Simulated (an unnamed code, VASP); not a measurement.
# SiS2 in two plane-wave programs, part 3 of 3

Aim: how closely do two programs agree when they are given the same cell, functional and k mesh? Of the first pair: The structure shown is the start of the unnamed-code relaxation below; VASP solves that cell, so the two are compared at the walk's first step.

VASP 6.6.1 and the unnamed code.

So far. Step 4 (Side by side): The forces differ by 5.2 meV/Å r.m.s., which is 6.1 % of the r.m.s. force of 0.085 eV/Å (both taken over all components). Where the cell holds vacuum, a pressure given here is an average over it and none of the material. Step 5 (unnamed code: relaxation, PBEsol with D3(BJ)): This is the run of step 2 again, met here at its other cell.

### 6. VASP: single point, PBEsol with D3(BJ), cell relaxed in part, pair 2

Level of this step: PBEsol with D3(BJ); plane waves and PAW (S, Si) (VASP).

The same cell, functional, mesh and smearing now go to VASP, with its own data sets.

The input, INCAR:

```
SYSTEM = SiS2
PREC = Accurate
ENCUT = 500
EDIFF = 1E-06
NELM = 120
ISMEAR = -1
SIGMA = 0.02
LREAL = .FALSE.
ALGO = Normal
GGA = PS
IVDW = 12
NBANDS = 88
LORBIT = 11
LWAVE = .FALSE.
LCHARG = .FALSE.
ISIF = 2
LASPH = .TRUE.
GGA_COMPAT = .FALSE.
EFERMI = MIDGAP
KPAR = 4
```

The input, POSCAR:

```
SiS2
1.0
    7.4728620158      0.0000000000      0.0000000000
    0.0000000000      5.7834332714      0.0000000000
    0.0000000000      0.0000000000     24.2503098854
S Si
16 8
Direct
    0.3682983321      0.3916719159      0.6857754391
    0.1317016679      0.8916719159      0.6857754391
    0.8839085818      0.4060148832      0.6762990961
    0.6160914182      0.9060148832      0.6762990961
    0.3842710446      0.0123780523      0.5647046865
    0.1157289554      0.5123780523      0.5647046865
    0.8692454294      0.0258603710      0.5557185696
    0.6307545706      0.5258603710      0.5557185696
    0.3692454294      0.6770427235      0.4442814304
    0.1307545706      0.1770427235      0.4442814304
    0.8842710446      0.6905250422      0.4352953135
    0.6157289554      0.1905250422      0.4352953135
    0.3839085818      0.2968882113      0.3237009039
    0.1160914182      0.7968882113      0.3237009039
    0.8682983321      0.3112311786      0.3142245609
    0.6317016679      0.8112311786      0.3142245609
    0.1353281214      0.5505558436      0.6522150349
    0.3646718786      0.0505558436      0.6522150349
    0.6356076573      0.8677958522      0.5888846814
    0.8643923427      0.3677958522      0.5888846814
    0.1356076573      0.8351072423      0.4111153186
    0.3643923427      0.3351072423      0.4111153186
    0.6353281214      0.1523472509      0.3477849651
    0.8646718786      0.6523472509      0.3477849651
```

The input, KPOINTS:

```
Automatic mesh
0
Gamma
4 4 1
0 0 0
```

The projector-augmented-wave data sets are S and Si (PBE family, release 64).

Command:

```
$ mpirun -np 4 vasp_std
```

What it wrote:

```text
[banner, memory and clock lines left out]
running    4 mpi-ranks, on    1 nodes
[...]
[... a notice as in an earlier step ...]

 [... a notice as in an earlier step ...]

 LDA part: xc-table for (Slater+PW92), standard interpolation
 POSCAR, INCAR and KPOINTS ok, starting setup
[...]
entering main loop
       N       E                     dE             d eps       ncg     rms          rms(c)
DAV:   1     0.901356949702E+03    0.90136E+03   -0.45666E+04  1584   0.110E+03
DAV:   2     0.723029778935E+00   -0.90063E+03   -0.86486E+03  2272   0.217E+02
DAV:   3    -0.130296898959E+03   -0.13102E+03   -0.12968E+03  1920   0.856E+01
DAV:   4    -0.135266647976E+03   -0.49697E+01   -0.49414E+01  2072   0.194E+01
[...]
DAV:  22    -0.131832782041E+03   -0.18688E-04   -0.70684E-07  1400   0.151E-03    0.308E-03
DAV:  23    -0.131832788194E+03   -0.61533E-05   -0.24474E-07  1368   0.787E-04    0.195E-03
DAV:  24    -0.131832788678E+03   -0.48381E-06   -0.55408E-08  1176   0.484E-04
   1 F= -.13638055E+03 E0= -.13638055E+03  d E =0.000000E+00
```

Hardware: 4 MPI ranks of Intel Xeon Platinum 8375C at 2.90GHz (Ice Lake), shared host.

From OUTCAR (step 6):

```text
 Edisp (eV)   -4.54776

  Total      -0.44553    -0.08746    -0.72760     0.00000    -0.07499     0.00000
  in kB      -0.68108    -0.13371    -1.11228     0.00000    -0.11464     0.00000
  external pressure =       -0.64 kB  Pullay stress =        0.00 kB

 POSITION                                       TOTAL-FORCE (eV/Angst)
 -----------------------------------------------------------------------------------
      2.75224      2.26521     16.63027        -0.027356      0.006463     -0.011259
      0.98419      5.15693     16.63027         0.027356      0.006463     -0.011259
      6.60533      2.34816     16.40046        -0.001304     -0.009763     -0.022868
      4.60397      5.23988     16.40046         0.001304     -0.009763     -0.022868
      2.87160      0.07159     13.69426         0.002952      0.012979      0.030608
      0.86483      2.96330     13.69426        -0.002952      0.012979      0.030608
      6.49575      0.14956     13.47635        -0.033081     -0.003598      0.025024
      4.71354      3.04128     13.47635         0.033081     -0.003598      0.025024
      2.75932      3.91563     10.77396        -0.033081      0.003598     -0.025024
      0.97711      1.02391     10.77396         0.033081      0.003598     -0.025024
      6.60804      3.99361     10.55605         0.002952     -0.012979     -0.030608
      4.60126      1.10189     10.55605        -0.002952     -0.012979     -0.030608
      2.86890      1.71703      7.84985        -0.001304      0.009763      0.022868
      0.86754      4.60875      7.84985         0.001304      0.009763      0.022868
[...]
-----------------------------------------------------------------------------------
    total drift:                                0.000000     -0.000000     -0.000001

  FREE ENERGIE OF THE ION-ELECTRON SYSTEM (eV)
  ---------------------------------------------------
  free  energy   TOTEN  =      -136.3805523095 eV

  energy  without entropy=     -136.3805523095  energy(sigma->0) =     -136.38055231

[... 1 part as in an earlier step ...]

[... 2 further parts left out ...]
[key lines of the parts left out:]
E-fermi :  -0.2707
```

### 7. Differences

What differs besides the data sets and the points named for the pairs above, as far as they apply: the cutoff is 420 eV in the unnamed code and 500 eV in VASP; the unnamed code's pressure holds a Pulay correction, VASP's none. Total energies have different zeros and are not compared.

The two programs side by side:

| quantity | unnamed code | VASP | difference |
| --- | --- | --- | --- |
| pressure (GPa) | -0.01 | -0.06 | +0.05 |
| gap on the k mesh (eV) | 2.979 | 2.999 | -0.020 |

The largest component of a force difference here is 16 meV/Å. A gap on the mesh is an upper bound, since the band edges may lie between its points. Where the cell holds vacuum, a pressure given here is an average over it and none of the material.

### 8. Results

```json
{
 "r.m.s. force difference (single point, PBEsol with D3(BJ), start cell, pair 1)": "5.2 meV/Å",
 "difference in gap on the k mesh (single point, PBEsol with D3(BJ), cell relaxed in part, pair 2)": "-0.020 eV",
 "r.m.s. force difference (single point, PBEsol with D3(BJ), cell relaxed in part, pair 2)": "7.2 meV/Å"
}
```

In words: The r.m.s. force difference is 7.2 meV/Å (single point, PBEsol with D3(BJ), cell relaxed in part, pair 2), within the 12 meV/Å picked in this series as the mark of a large difference. Such differences can come from data sets, numerical settings and the points named under the comparisons, not from the functional's error against experiment.

[Lines on the potential files, build, host, timing and source positions are cut from VASP's logs without a mark.]

[Logs are printed without paths, hosts, clocks, repeated set-up lines and the standing remarks that a program may print on its own settings, such as how far it seeks lower states.]

[Hosts, paths, dates, database ids (printed as entryN), source tags and the programs' standing remarks are cut or masked in the printed files.]

[VASP runs that did not converge can be left out without a line of their own.]
